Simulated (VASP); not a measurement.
# HoSb (Fm-3m) in VASP: notebook

HoSb is run at these levels: PBEsol; tasks: single point.

Everything below comes from runs of VASP 6.6.1. Logs are shortened: lines on timing, memory, paths and dates and some standing lists are left out, and cuts for length are marked.

## (1) The cell of the first run

It takes space group Fm-3m (No. 225, cubic). Conventional cell: a = 6.231 Å, b = 6.231 Å, c = 6.231 Å, α = 90.00°, β = 90.00°, γ = 90.00°. Within 4.1 Å of Ho (site symmetry m-3m) lie 6 Sb at 3.12 Å. Within 4.1 Å of Sb (site symmetry m-3m) lie 6 Ho at 3.12 Å.

## (2) Single point, PBEsol, collinear spin, ferromagnetic start

Contents of INCAR:

```
  PREC = Accurate
  ENCUT = 520
  EDIFF = 1E-6
  ISMEAR = -1
  SIGMA = 0.1
  LREAL = False
  LASPH = True
  NELM = 150
  ALGO = Normal
  ISIF = 2
  LWAVE = False
  LCHARG = True
  ISPIN = 2
  MAGMOM = 4 0
  LORBIT = 11
  LMAXMIX = 6
  GGA = PS
  LELF = True
  LVHAR = True
  NBANDS = 24
```

Contents of KPOINTS:

```
regular mesh
0
Gamma
  10 10 10
```

Contents of POSCAR:

```
HoSb
1.0
    0.0000000000      3.1152548336      3.1152548336
    3.1152548336      0.0000000000      3.1152548336
    3.1152548336      3.1152548336      0.0000000000
Ho Sb
1 1
Direct
    0.0000000000      0.0000000000      0.0000000000
    0.5000000000      0.5000000000      0.5000000000
```

Potentials or basis: VASP PAW PBE potentials, release 64 (Ho, Sb).

Launch:

```sh
cat potpaw_PBE.64/Ho/POTCAR potpaw_PBE.64/Sb/POTCAR > POTCAR
mpirun -np 1 vasp_std > vasp.out
```

OUTCAR:

```text
PREC = Accurate
   ENCUT = 520
   EDIFF = 1E-6
   ISMEAR = -1
   LREAL = False
   LASPH = True
   NELM = 150
   ISIF = 2
   ISPIN = 2
   LORBIT = 11
   GGA = PS

 ion  position               nearest neighbor table
   1  0.000  0.000  0.000-   2 3.12   2 3.12   2 3.12   2 3.12   2 3.12   2 3.12
   2  0.500  0.500  0.500-   1 3.12   1 3.12   1 3.12   1 3.12   1 3.12   1 3.12

  LATTYP: Found a face centered cubic cell.
 ALAT       =     6.2305096672

  Lattice vectors:

 A1 = (   0.0000000000,   3.1152548336,   3.1152548336)
 A2 = (   3.1152548336,   0.0000000000,   3.1152548336)
 A3 = (   3.1152548336,   3.1152548336,   0.0000000000)

Analysis of symmetry for initial positions (statically):
=====================================================================
 Subroutine PRICEL returns:
 Original cell was already a primitive cell.

 Routine SETGRP: Setting up the symmetry group for a
 face centered cubic supercell.

 Subroutine GETGRP returns: Found 48 space group operations
 (whereof 48 operations were pure point group operations)
 out of a pool of 48 trial point group operations.

The static configuration has the point symmetry O_h .

Analysis of symmetry for dynamics (positions and initial velocities):
=====================================================================
 Subroutine PRICEL returns:
 Original cell was already a primitive cell.

 Routine SETGRP: Setting up the symmetry group for a
 face centered cubic supercell.

 Subroutine GETGRP returns: Found 48 space group operations
 (whereof 48 operations were pure point group operations)
 out of a pool of 48 trial point group operations.

The dynamic configuration has the point symmetry O_h .

Analysis of structural, dynamic, and magnetic symmetry:
=====================================================================
 Subroutine PRICEL returns:
 Original cell was already a primitive cell.

 Routine SETGRP: Setting up the symmetry group for a
 face centered cubic supercell.

 Subroutine GETGRP returns: Found 48 space group operations
 (whereof 48 operations were pure point group operations)
 out of a pool of 48 trial point group operations.

The overall configuration has the point symmetry O_h .

 Subroutine INISYM returns: Found 48 space group operations
 (whereof 48 operations are pure point group operations),
 and found     1 'primitive' translations

----------------------------------------------------------------------------------------

                                     Primitive cell

  volume of cell :      60.4659

  direct lattice vectors                    reciprocal lattice vectors
     0.000000000  3.115254834  3.115254834    -0.160500513  0.160500513  0.160500513
     3.115254834  0.000000000  3.115254834     0.160500513 -0.160500513  0.160500513
     3.115254834  3.115254834  0.000000000     0.160500513  0.160500513 -0.160500513

  length of vectors
     4.405635636  4.405635636  4.405635636     0.277995044  0.277995044  0.277995044

  position of ions in fractional coordinates (direct lattice)
     0.000000000  0.000000000  0.000000000
     0.500000000  0.500000000  0.500000000

  ion indices of the primitive-cell ions
   primitive index   ion index
                 1           1
                 2           2

----------------------------------------------------------------------------------------

 KPOINTS: regular mesh

Automatic generation of k-mesh.
 Grid dimensions read from file:
 generate k-points for:   10   10   10

 Generating k-lattice:

  Cartesian coordinates                     Fractional coordinates (reciprocal lattice)
    -0.016050051  0.016050051  0.016050051     0.100000000  0.000000000  0.000000000
     0.016050051 -0.016050051  0.016050051     0.000000000  0.100000000  0.000000000
     0.016050051  0.016050051 -0.016050051     0.000000000  0.000000000  0.100000000

  Length of vectors
     0.027799504  0.027799504  0.027799504

  Shift w.r.t. Gamma in fractional coordinates (k-lattice)
     0.000000000  0.000000000  0.000000000

 Subroutine IBZKPT returns following result:
 ===========================================

 Found     47 irreducible k-points:

 Following reciprocal coordinates:
            Coordinates               Weight
  0.000000  0.000000  0.000000      1.000000
  0.100000  0.000000  0.000000      8.000000
  0.200000  0.000000  0.000000      8.000000
  0.300000  0.000000  0.000000      8.000000
  0.400000  0.000000  0.000000      8.000000
  0.500000  0.000000  0.000000      4.000000
[... 16 lines left out ...]
  0.300000  0.300000  0.000000      6.000000
  0.400000  0.300000  0.000000     24.000000
 [... further k-points ...]
   k-points           NKPTS =     47   k-points in BZ     NKDIM =     47   number of bands    NBANDS=     24
   number of dos      NEDOS =    301   number of ions     NIONS =      2
   total plane-waves  NPLWV =  46656
   dimension x,y,z NGX =    36 NGY =   36 NGZ =   36
   dimension x,y,z NGXF=    72 NGYF=   72 NGZF=   72
   ions per type =               1   1
   NGX,Y,Z   is equivalent  to a cutoff of  13.58, 13.58, 13.58 a.u.
   NGXF,Y,Z  is equivalent  to a cutoff of  27.17, 27.17, 27.17 a.u.
 SYSTEM =  unknown system
   PREC   = accura    normal or accurate (medium, high low for compatibility)
   ISTART =      0    job   : 0-new  1-cont  2-samecut
   ICHARG =      2    charge: 1-file 2-atom 10-const
   ISPIN  =      2    spin polarized calculation?
   LNONCOLLINEAR =      F non collinear calculations
   LSORBIT =      F    spin-orbit coupling
   LASPH  =      T    aspherical Exc in radial PAW
   ENCUT  =  520.0 eV  38.22 Ry    6.18 a.u.   8.19  8.19  8.19*2*pi/ulx,y,z
   NELM   =    150;   NELMIN=  2; NELMDL= -5     # of ELM steps
   EDIFF  = 0.1E-05   stopping-criterion for ELM
   LREAL  =      F    real-space projection
   EDIFFG = 0.1E-04   stopping-criterion for IOM
   NSW    =      0    number of steps for IOM
   IBRION =     -1    ionic relax: 0-MD 1-quasi-New 2-CG
   NFREE  =      0    steps in history (QN), initial steepest desc. (CG)
   ISIF   =      2    stress and relaxation
   ISYM   =      2    0-nonsym 1-usesym 2-fastsym
   POTIM  = 0.5000    time-step for ionic-motion
   TEBEG  =    0.0;   TEEND  =   0.0 temperature during run
   PSTRESS=    0.0 pullay stress
   NELECT =      26.0000    total number of electrons
   NUPDOWN=      -1.0000    fix difference up-down
   EMIN   =  10.00;   EMAX   =-10.00  energy-range for DOS
   EFERMI =   0.00;   METHOD = LEGACY
   ISMEAR =    -1;   SIGMA  =   0.10  broadening in eV -4-tet -1-fermi 0-gaus
   EFERMI_NEDOS =   21; number of points for ismear=-14 and -15
   IALGO  =     38    algorithm
   IMIX   =      4    mixing-type and parameters
     AMIX     =   0.40;   BMIX     =  1.00
     AMIX_MAG =   1.60;   BMIX_MAG =  1.00
  volume/ion in A,a.u.               =      30.23       204.02
  Fermi-wavevector in a.u.,A,eV,Ry     =   1.235651  2.335041 20.773818  1.526833
  Thomas-Fermi vector in A             =   2.370291
   LORBIT       =     11    0 simple, 1 ext, 2 COOP (PROOUT), +10 PAW based schemes
   GGA     = PS    functional components
   LHFCALC =     F    Hartree Fock is set to
   AEXX    =    0.0000 exact exchange contribution
   IVDW    =     0    specifies the selected vdW correction
   LEPSILON=     F    determine dielectric tensor
   LRPA    =     F    only Hartree local field effects (RPA)
 spin polarized calculation
  energy-cutoff  :      520.00
  volume of cell :       60.47
 maximum number of plane-waves:      1660
 NGX is ok and might be reduce to    36
   NGX = 17   NGY = 17   NGZ = 17

 number of electron      26.0000002 magnetization       3.6963663

 Free energy of the ion-electron system (eV)
  ---------------------------------------------------
  ext. energy  EPLUGINS =         0.00000000
  ---------------------------------------------------
  free energy    TOTEN  =       -13.39864297 eV

  energy without entropy =      -13.27676433  energy(sigma->0) =      -13.33770365

 E-fermi :   3.8985     XC(G=0):  -9.9948

 val. band max:        3.8668981882   @ k =   0.2000   0.0000   0.0000
 cond. band min:       3.9056061709   @ k =   0.3000   0.3000   0.0000
 fundamental gap:      0.0387079826
 Fermi energy:         3.8984609225

 spin component 1

 k-point     1 :       0.0000    0.0000    0.0000
  band No.  band energies     occupation
      1     -44.2123      1.00000
      2     -19.0813      1.00000
      3     -19.0813      1.00000
      4     -19.0813      1.00000
      5      -5.4957      1.00000
      6       0.6371      1.00000
[... 16 lines left out ...]
     23      15.9806      0.00000
     24      15.9806      0.00000
[... 598 lines left out ...]
      2     -19.1418      1.00000
      3     -19.1060      1.00000
      4     -19.1037      1.00000
      5      -4.4159      1.00000
      6       0.6633      1.00000
[... 16 lines left out ...]
     23      13.7806      0.00000
     24      14.5518      0.00000

 [... further k-points ...]

 spin component 2

 k-point     1 :       0.0000    0.0000    0.0000
  band No.  band energies     occupation
      1     -42.5965      1.00000
      2     -17.9329      1.00000
      3     -17.9329      1.00000
      4     -17.9329      1.00000
      5      -5.4610      1.00000
      6       3.4546      0.98833
[... 16 lines left out ...]
     23      16.2616      0.00000
     24      16.2616      0.00000
[... 598 lines left out ...]
      2     -18.0058      1.00000
      3     -17.9623      1.00000
      4     -17.9595      1.00000
      5      -4.3887      1.00000
      6       1.4943      1.00000
[... 16 lines left out ...]
     23      13.9089      0.00000
     24      14.8423      0.00000

 [... further k-points ...]
[... 5 lines left out ...]
  --------------------------------------------------------------------------------------
  -------------------------------------------------------------------------------------
  Total       -0.7620866     -0.7620866     -0.7620866      0.0000000     -0.0000000      0.0000000
  in kB      -20.1931546    -20.1931546    -20.1931546      0.0000000     -0.0000000      0.0000000
  external PRESSURE =     -20.1931546 kB  Pullay stress =       0.0000000 kB

 VOLUME and BASIS-vectors are now :
 -----------------------------------------------------------------------------
  energy-cutoff  :      520.00
  volume of cell :       60.47
      direct lattice vectors                 reciprocal lattice vectors
     0.000000000  3.115254834  3.115254834    -0.160500513  0.160500513  0.160500513
     3.115254834  0.000000000  3.115254834     0.160500513 -0.160500513  0.160500513
     3.115254834  3.115254834  0.000000000     0.160500513  0.160500513 -0.160500513

 POSITION                                       TOTAL-FORCE (eV/Angst)
 -----------------------------------------------------------------------------------
      0.00000      0.00000      0.00000         0.000000      0.000000     -0.000000
      3.11525      3.11525      3.11525        -0.000000     -0.000000      0.000000
 -----------------------------------------------------------------------------------
    total drift:                               -0.000000     -0.000000      0.000000

  FREE ENERGIE OF THE ION-ELECTRON SYSTEM (eV)
  ---------------------------------------------------
  free  energy   TOTEN  =       -13.3986429729 eV

  energy  without entropy=      -13.2767643321  energy(sigma->0) =      -13.33770365

 total charge

# of ion       s       p       d       f       tot
--------------------------------------------------
    1        2.059   5.727   0.429  10.234  18.449
    2        1.126   1.414   0.011   0.000   2.550
--------------------------------------------------
tot          3.185   7.140   0.440  10.234  21.000

 magnetization (x)

# of ion       s       p       d       f       tot
--------------------------------------------------
    1        0.003  -0.027   0.033   3.600   3.609
    2       -0.002  -0.009   0.001   0.000  -0.010
--------------------------------------------------
tot          0.001  -0.036   0.034   3.600   3.599
```

Wall time 4.7 min (1 thread of AMD EPYC 9R45 (Zen 5), shared host); peak memory 0.3 GiB.

What came out:

| Property | Result |
| --- | --- |
| Free energy | -13.3986 eV |
| Pressure | -2.0 GPa |
| Net moment | 3.70 μB per cell |
| Site moments | Ho +3.61; Sb -0.01 μB |
| Valence electrons inside the program's atomic spheres | Ho 18.45; Sb 2.55 |

Levels at points of the mesh, in eV from the Fermi level:
Spin up:
```tsv
k point	band 12	band 13	band 14	band 15	band 16	band 17	band 18	band 19
(0.00, 0.00, 0.00)	-2.38	1.36	1.36	1.36	1.95	1.95	1.95	2.65
(0.50, 0.00, 0.00)	-2.41	-2.38	-1.15	-1.15	3.93	4.00	4.00	4.01
(0.50, 0.50, 0.00)	-2.41	-2.31	-0.10	-0.10	0.28	2.94	3.58	4.79
```
Spin down:
```
           k point  band 9  band 10  band 11  band 12  band 13  band 14
(0.00, 0.00, 0.00)   -0.14    -0.14    -0.14     0.54     1.72     1.72
(0.50, 0.00, 0.00)   -0.49    -0.49    -0.44     0.19     0.23     0.23
(0.50, 0.50, 0.00)   -0.49    -0.11    -0.11     0.21     0.47     0.54
```

Caveat: the magnetic or orbital state may not be the lowest; the PAW data sets were made with another functional, which shifts forces and pressure a little; spin-orbit coupling is left out, which moves the levels of the heavy elements; without U or exact exchange the f levels are misplaced, which can shift volumes. The state reached can hang on the start; a lower one may exist.

[end of part 1 of 2]
